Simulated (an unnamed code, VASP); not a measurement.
# Cross-check of TiS2 between VASP and the unnamed code, part 2 of 2

Aim: how closely do two programs agree when they are given the same cell, functional and k mesh? The cell is taken from a series of runs on this material, whose earlier steps may have relaxed, scaled, displaced or heated it; both programs get it as it stands.

VASP 6.6.1 and the unnamed code.

So far: The starting structure; the unnamed code: zone-centre phonons, PBEsol with D3(BJ).

## (3) VASP: zone-centre phonons, PBEsol with D3(BJ)

Level of this step: PBEsol with D3(BJ), no spin polarisation; plane waves and PAW (S, Ti_sv) (VASP).

The same cell, functional, mesh and smearing now go to VASP, with its own data sets.

Lines of VASP's logs that name or quote its potential files are left out.

File INCAR:

```
SYSTEM = TiS2
PREC = Accurate
ENCUT = 500
EDIFF = 1E-08
NELM = 120
ISMEAR = 1
SIGMA = 0.2
LREAL = .FALSE.
ALGO = Normal
GGA = PS
IVDW = 12
NBANDS = 18
LASPH = .TRUE.
LORBIT = 11
LWAVE = .FALSE.
LCHARG = .FALSE.
ISIF = 2
IBRION = 6
NFREE = 2
POTIM = 0.015
NSW = 1
GGA_COMPAT = .FALSE.
KPAR = 2
```

File POSCAR:

```
TiS2
1.0
    3.3277124093      0.0000000000      0.0000000000
   -1.6638562046      2.8818834829      0.0000000000
    0.0000000000      0.0000000000      5.4569808674
S Ti
2 1
Direct
    0.3333333333      0.6666666667      0.2619318992
    0.6666666667      0.3333333333      0.7380681008
    0.0000000000      0.0000000000      0.0000000000
```

File KPOINTS:

```
Automatic mesh
0
Gamma
15 15 8
0 0 0
```

The projector-augmented-wave data sets are S and Ti_sv (PBE family, release 64).

Command:

```bash
$ mpirun -np 2 vasp_std
```

Numbers of over 12 decimals in the logs are rounded to 6 here.

What it wrote:

```text
[banner, memory and clock lines left out]
running    2 mpi-ranks, on    1 nodes
 distrk:  each k-point on    1 cores,    2 groups
 distr:  one band on    1 cores,    1 groups

 POSCAR found type information on POSCAR S Ti
 POSCAR found :  2 types and       3 ions
|                                                                             |
|               ----> ADVICE to this user running VASP <----                  |
|                                                                             |
|     You enforced a specific xc type in the INCAR file but a different       |
|     [... a line on the potential file left out ...]
|     I HOPE YOU KNOW WHAT YOU ARE DOING!                                     |
|                                                                             |

 LDA part: xc-table for (Slater+PW92), standard interpolation
 POSCAR, INCAR and KPOINTS ok, starting setup
 FFT: planning ... GRIDC
 FFT: planning ... GRID_SOFT
 FFT: planning ... GRID
 WAVECAR not read
 entering main loop
       N       E                     dE             d eps       ncg     rms          rms(c)
DAV:   1     0.203527649388E+03    0.20353E+03   -0.11576E+04  6912   0.133E+03
DAV:   2    -0.392760613865E+01   -0.20746E+03   -0.20165E+03  7302   0.349E+02
DAV:   3    -0.237646755211E+02   -0.19837E+02   -0.19373E+02  9868   0.101E+02
DAV:   4    -0.245108856540E+02   -0.74621E+00   -0.74488E+00  9148   0.185E+01
DAV:   5    -0.245338734961E+02   -0.22988E-01   -0.22981E-01 10126   0.306E+00    0.154E+01
DAV:   6    -0.221441303685E+02    0.23897E+01   -0.28445E+01  8332   0.463E+01    0.102E+01
DAV:   7    -0.213714657700E+02    0.77266E+00   -0.14629E+01  8726   0.289E+01    0.592E+00
DAV:   8    -0.211655786992E+02    0.20589E+00   -0.25402E+00  8150   0.134E+01    0.234E+00
DAV:   9    -0.211238910783E+02    0.41688E-01   -0.32648E-01  8450   0.474E+00    0.647E-01
DAV:  10    -0.211242961074E+02   -0.40503E-03   -0.16078E-02  8076   0.108E+00    0.293E-01
DAV:  11    -0.211252003937E+02   -0.90429E-03   -0.63559E-03 10014   0.597E-01    0.294E-01
DAV:  12    -0.211242483915E+02    0.95200E-03   -0.30249E-03  9344   0.406E-01    0.945E-02
DAV:  13    -0.211242101611E+02    0.38230E-04   -0.30575E-04  8534   0.134E-01    0.334E-02
DAV:  14    -0.211242045153E+02    0.56458E-05   -0.37118E-05  7882   0.373E-02    0.769E-03
DAV:  15    -0.211242043737E+02    0.14158E-06   -0.16646E-06 10268   0.871E-03    0.366E-03
DAV:  16    -0.211242043055E+02    0.68225E-07   -0.32957E-07  7756   0.444E-03    0.144E-03
DAV:  17    -0.211242043925E+02   -0.87014E-07   -0.57895E-08  8404   0.149E-03    0.935E-04
DAV:  18    -0.211242043775E+02    0.15012E-07   -0.71005E-09  4368   0.778E-04    0.515E-04
DAV:  19    -0.211242043839E+02   -0.64483E-08   -0.78599E-09  4088   0.773E-04
   1 F= -.22219556E+02 E0= -.22220205E+02  d E =0.194685E-02
[... from here on, the cycles between the ionic steps are left out ...]
   2 F= -.22219053E+02 E0= -.22219699E+02  d E =0.193909E-02
   3 F= -.22219053E+02 E0= -.22219699E+02  d E =0.193911E-02
   4 F= -.22218486E+02 E0= -.22219107E+02  d E =0.186184E-02
   5 F= -.22218208E+02 E0= -.22218884E+02  d E =0.202705E-02
   6 F= -.22219142E+02 E0= -.22219783E+02  d E =0.192412E-02
   7 F= -.22219142E+02 E0= -.22219783E+02  d E =0.192413E-02
   8 F= -.22217829E+02 E0= -.22218478E+02  d E =0.194490E-02
 Finite differences progress:
  Degree of freedom:   4/  4
  Displacement:        1/  2
  Total:               7/  8
 bond charge predicted
       N       E                     dE             d eps       ncg     rms          rms(c)
DAV:   1    -0.210951956855E+02    0.27283E-01   -0.24926E+00  8836   0.366E+01    0.434E-01
DAV:   2    -0.211222981036E+02   -0.27102E-01   -0.30270E-01  6918   0.461E+00    0.209E-01
DAV:   3    -0.211225468163E+02   -0.24871E-03   -0.59512E-03  9036   0.689E-01    0.125E-01
DAV:   4    -0.211225078723E+02    0.38944E-04   -0.13269E-03  8858   0.295E-01    0.816E-02
DAV:   5    -0.211224766681E+02    0.31204E-04   -0.30071E-04  8892   0.144E-01    0.311E-02
DAV:   6    -0.211224789169E+02   -0.22488E-05   -0.17510E-05  8736   0.350E-02    0.203E-02
DAV:   7    -0.211224788282E+02    0.88674E-07   -0.28208E-06  8242   0.120E-02    0.647E-03
DAV:   8    -0.211224788625E+02   -0.34343E-07   -0.74610E-07  8240   0.629E-03    0.156E-03
DAV:   9    -0.211224788475E+02    0.15040E-07   -0.12799E-07  7984   0.275E-03    0.172E-03
DAV:  10    -0.211224788461E+02    0.14429E-08   -0.74144E-09  4362   0.587E-04
   9 F= -.22217829E+02 E0= -.22218478E+02  d E =0.194490E-02
 Finite differences progress:
  Degree of freedom:   4/  4
  Displacement:        2/  2
  Total:               8/  8
```

From OUTCAR (step 3):

```text
ion  position               nearest neighbor table
   1  0.333  0.667  0.262-   3 2.39   3 2.39   3 2.39
   2  0.667  0.333  0.738-   3 2.39   3 2.39   3 2.39
   3  0.000  0.000  0.000-   1 2.39   2 2.39   1 2.39   2 2.39   2 2.39   1 2.39

  LATTYP: Found a hexagonal cell.
 ALAT       =     3.3277124093
 C/A-ratio  =     1.6398595180

 Subroutine GETGRP returns: Found 12 space group operations
 (whereof 12 operations were pure point group operations)

The static configuration has the point symmetry D_3d.

 Found    192 irreducible k-points:

   k-points           NKPTS =    192   k-points in BZ     NKDIM =    192   number of bands    NBANDS=     18

   dimension x,y,z NGX =    24 NGY =   24 NGZ =   40
   dimension x,y,z NGXF=    48 NGYF=   48 NGZF=   80

   ENCUT  =  500.0 eV  36.75 Ry    6.06 a.u.   6.07  6.07  9.95*2*pi/ulx,y,z

   NELECT =      24.0000    total number of electrons

 k-points in reciprocal lattice and weights: Automatic mesh
   0.00000000  0.00000000  0.00000000       0.001
   0.06666667 -0.00000000  0.00000000       0.003
   0.13333333  0.00000000  0.00000000       0.003
   0.20000000 -0.00000000  0.00000000       0.003
   0.26666667  0.00000000  0.00000000       0.003
   0.33333333 -0.00000000  0.00000000       0.003
   0.40000000 -0.00000000  0.00000000       0.003
   0.46666667 -0.00000000  0.00000000       0.003
   0.06666667  0.06666667  0.00000000       0.003
[...]
0.33333333  0.26666667  0.50000000       0.007
   0.33333333  0.33333333  0.50000000       0.001

 Edisp (eV)   -1.09535

 average (electrostatic) potential at core
       1 -84.8185       2 -84.8675       3 -74.8110

 E-fermi :   6.4094

 k-point     1 :       0.0000    0.0000    0.0000
  band No.  band energies     occupation
    ...
      5      -7.7558      2.00000
      6      -5.7010      2.00000
      7       0.5048      2.00000
      8       3.6579      2.00000
      9       3.6579      2.00000
     10       6.6928     -0.06227
     11       6.6928     -0.06227
     12       6.6989     -0.05986
     13       6.9990     -0.00025
     14       6.9990     -0.00025
    ...

 k-point     2 :       0.0667   -0.0000    0.0000
  band No.  band energies     occupation
    ...
      7       0.5766      2.00000
      8       3.5466      2.00000
      9       3.6780      2.00000
     10       6.1069      2.05419
     11       6.3264      1.63991
     12       6.6657     -0.07000
     13       7.1227     -0.00001
     14       7.3343     -0.00000
     15       7.4433     -0.00000
     16       9.8802     -0.00000
    ...

 k-point     3 :       0.1333    0.0000    0.0000
  band No.  band energies     occupation
    ...
      8       3.2690      2.00000
      9       3.7312      2.00000
     10       5.1576      2.00000
     11       5.8637      2.00078
     12       6.4695      0.51609
     13       7.0583     -0.00004
     14       7.6932     -0.00000
     15       7.7170     -0.00000
     16       9.8274     -0.00000
     17       9.9733     -0.00000
    ...

 Edisp (eV)   -1.09535

  Total      -0.61796    -0.61796    -0.59271    -0.00000     0.00000    -0.00000
  in kB     -18.91887   -18.91887   -18.14574    -0.00000     0.00000    -0.00000
  external pressure =      -18.66 kB  Pullay stress =        0.00 kB

  energy-cutoff  :      500.00
  volume of cell :       52.33
      direct lattice vectors                 reciprocal lattice vectors
     3.327712409  0.000000000  0.000000000     0.300506738  0.173497646  0.000000000
    -1.663856205  2.881883483  0.000000000     0.000000000  0.346995292  0.000000000
     0.000000000  0.000000000  5.456980867     0.000000000  0.000000000  0.183251513

 POSITION                                       TOTAL-FORCE (eV/Angst)
 -----------------------------------------------------------------------------------
     -0.00000      1.92126      1.42936         0.000000      0.000000     -0.105269
      1.66386      0.96063      4.02762         0.000000     -0.000000     -0.124827
      0.00000      0.00000     -0.01500        -0.000000      0.000000      0.230096
 -----------------------------------------------------------------------------------
    total drift:                                0.000001     -0.000000      0.000482

  FREE ENERGIE OF THE ION-ELECTRON SYSTEM (eV)
  ---------------------------------------------------
  free  energy   TOTEN  =       -22.2178294873 eV

  energy  without entropy=      -22.2197743906  energy(sigma->0) =      -22.21847779

 Eigenvectors and eigenvalues of the dynamical matrix
 ----------------------------------------------------

   1 f  =   11.690002 THz    73.450446 2PiTHz  389.936482 cm-1    48.345940 meV
             X         Y         Z           dx          dy          dz
     -0.000000  1.921256  1.429357    -0.000000    0.000000   -0.462086
      1.663856  0.960628  4.027624    -0.000000    0.000000   -0.462086
      0.000000  0.000000  0.000000     0.000000   -0.000000    0.756937

   2 f  =   10.268766 THz    64.520557 2PiTHz  342.529147 cm-1    42.468183 meV
             X         Y         Z           dx          dy          dz
     -0.000000  1.921256  1.429357     0.000000    0.000000    0.707107
      1.663856  0.960628  4.027624    -0.000000   -0.000000   -0.707107
      0.000000  0.000000  0.000000     0.000000   -0.000000   -0.000000

   3 f  =    7.364762 THz    46.274164 2PiTHz  245.662016 cm-1    30.458194 meV
             X         Y         Z           dx          dy          dz
     -0.000000  1.921256  1.429357     0.641837    0.296725   -0.000000
      1.663856  0.960628  4.027624    -0.641837   -0.296725    0.000000
      0.000000  0.000000  0.000000     0.000000   -0.000000   -0.000000

   4 f  =    7.364762 THz    46.274164 2PiTHz  245.662016 cm-1    30.458194 meV
             X         Y         Z           dx          dy          dz
     -0.000000  1.921256  1.429357     0.296725   -0.641837    0.000000
      1.663856  0.960628  4.027624    -0.296725    0.641837   -0.000000
      0.000000  0.000000  0.000000    -0.000000    0.000000    0.000000

   5 f  =    5.715611 THz    35.912246 2PiTHz  190.652275 cm-1    23.637859 meV
             X         Y         Z           dx          dy          dz
     -0.000000  1.921256  1.429357    -0.419192   -0.193793    0.000000
      1.663856  0.960628  4.027624    -0.419192   -0.193793    0.000000
      0.000000  0.000000  0.000000     0.687362    0.317769    0.000000

   6 f  =    5.715611 THz    35.912246 2PiTHz  190.652275 cm-1    23.637859 meV
             X         Y         Z           dx          dy          dz
     -0.000000  1.921256  1.429357    -0.193793    0.419192   -0.000000
      1.663856  0.960628  4.027624    -0.193793    0.419192   -0.000000
      0.000000  0.000000  0.000000     0.317769   -0.687362   -0.000000

   7 f/i=    0.004812 THz     0.030237 2PiTHz    0.160525 cm-1     0.019903 meV
             X         Y         Z           dx          dy          dz
     -0.000000  1.921256  1.429357     0.000000    0.000000    0.535235
      1.663856  0.960628  4.027624     0.000000    0.000000    0.535235
      0.000000  0.000000  0.000000     0.000000    0.000000    0.653488

   8 f/i=    0.005189 THz     0.032604 2PiTHz    0.173090 cm-1     0.021460 meV
             X         Y         Z           dx          dy          dz
     -0.000000  1.921256  1.429357    -0.535165    0.017890   -0.000000
      1.663856  0.960628  4.027624    -0.535165    0.017890   -0.000000
      0.000000  0.000000  0.000000    -0.652748    0.021821   -0.000000

   9 f/i=    0.005189 THz     0.032604 2PiTHz    0.173090 cm-1     0.021460 meV
             X         Y         Z           dx          dy          dz
     -0.000000  1.921256  1.429357    -0.017890   -0.535165    0.000000
      1.663856  0.960628  4.027624    -0.017890   -0.535165    0.000000
      0.000000  0.000000  0.000000    -0.021821   -0.652748    0.000000

 ELASTIC MODULI CONTR FROM IONIC RELAXATION (kBar)
 Direction    XX          YY          ZZ          XY          YZ          ZX
 --------------------------------------------------------------------------------
 XX        -436.4511   -297.1648   -663.3002     -0.0000    226.4105      0.0000
 YY        -297.1648   -436.4511   -663.3002     -0.0000   -226.4105     -0.0000
 ZZ        -663.3002   -663.3002  -1199.4484     -0.0000     -0.0000      0.0000
 XY          -0.0000     -0.0000     -0.0000    -69.6431     -0.0000    226.4104
 YZ         226.4105   -226.4105     -0.0000     -0.0000   -736.0626     -0.0000
 ZX           0.0000     -0.0000      0.0000    226.4104     -0.0000   -736.0622
 --------------------------------------------------------------------------------

 total charge
# of ion       s       p       d       tot
------------------------------------------
    1        1.352   2.356   0.000   3.708
    2        1.352   2.356   0.000   3.708
    3        2.196   6.211   1.870  10.278
--------------------------------------------------
tot          4.901  10.923   1.870  17.695

[... 3 further parts left out ...]
```

CONTCAR:

```
TiS2
   1.00000000000000
     3.3277124093000001    0.0000000000000000    0.0000000000000000
    -1.6638562046000001    2.8818834829000002    0.0000000000000000
     0.0000000000000000    0.0000000000000000    5.4569808674000004
  S               Ti
     2     1
Direct
     0.3333333332999970    0.6666666667000030    0.2619318992000004
     0.6666666667000030    0.3333333332999970    0.7380681007999996
     0.0000000000000000    0.0000000000000000   -0.0027487726940019
```

This run has no spin polarisation, so a moment on Ti, if there is one, isn't seen.

Levels, forces or a CONTCAR printed for this step are those of its last displaced cell, not of the structure at rest.

## (4) Comparison

Known differences besides the potentials themselves: the cutoff is 420 eV in the unnamed code and 500 eV in VASP; the unnamed code makes its cores anew for this functional, VASP keeps those of its PBE data sets; the unnamed code takes the dispersion share of the force constants at frozen C6 weights, VASP differentiates the full forces; VASP uses finite displacements, the unnamed code perturbation theory. Total energies have different zeros and are not compared.

Both answers:

```csv
quantity,unnamed code,VASP,difference
optical mode 1 to 2 (cm⁻¹),191.0,190.7,+0.18 %
optical mode 3 to 4 (cm⁻¹),245.7,245.7,+0.02 %
optical mode 5 (cm⁻¹),342.5,342.5,-0.01 %
optical mode 6 (cm⁻¹),389.0,389.9,-0.25 %
```

Modes are paired by rising frequency, not by their patterns, so a pair may set unlike modes beside each other; they are those without the splitting of longitudinal modes.

## (5) Outcome

```yaml
r_m_s_difference_of_the_optical_zone_centre_modes_each_program_s_sorted_by_frequency_zone_centre_phonons_pbesol_with_d3_bj: 0.44 cm⁻¹
```

In words: The r.m.s. difference of the optical zone-centre modes, each program's sorted by frequency is 0.44 cm⁻¹ (zone-centre phonons, PBEsol with D3(BJ)). How closely two codes agree says nothing of how well the functional describes the real material.

[Lines on the potential files, build, host, timing and source positions are cut from VASP's logs without a mark.]

[Logs are printed without paths, hosts, clocks, repeated set-up lines and the standing remarks that a program may print on its own settings, such as how far it seeks lower states.]

[Hosts, paths, dates, database ids (printed as entryN), source tags and the programs' standing remarks are cut or masked in the printed files.]

[VASP runs that did not converge can be left out without a line of their own.]
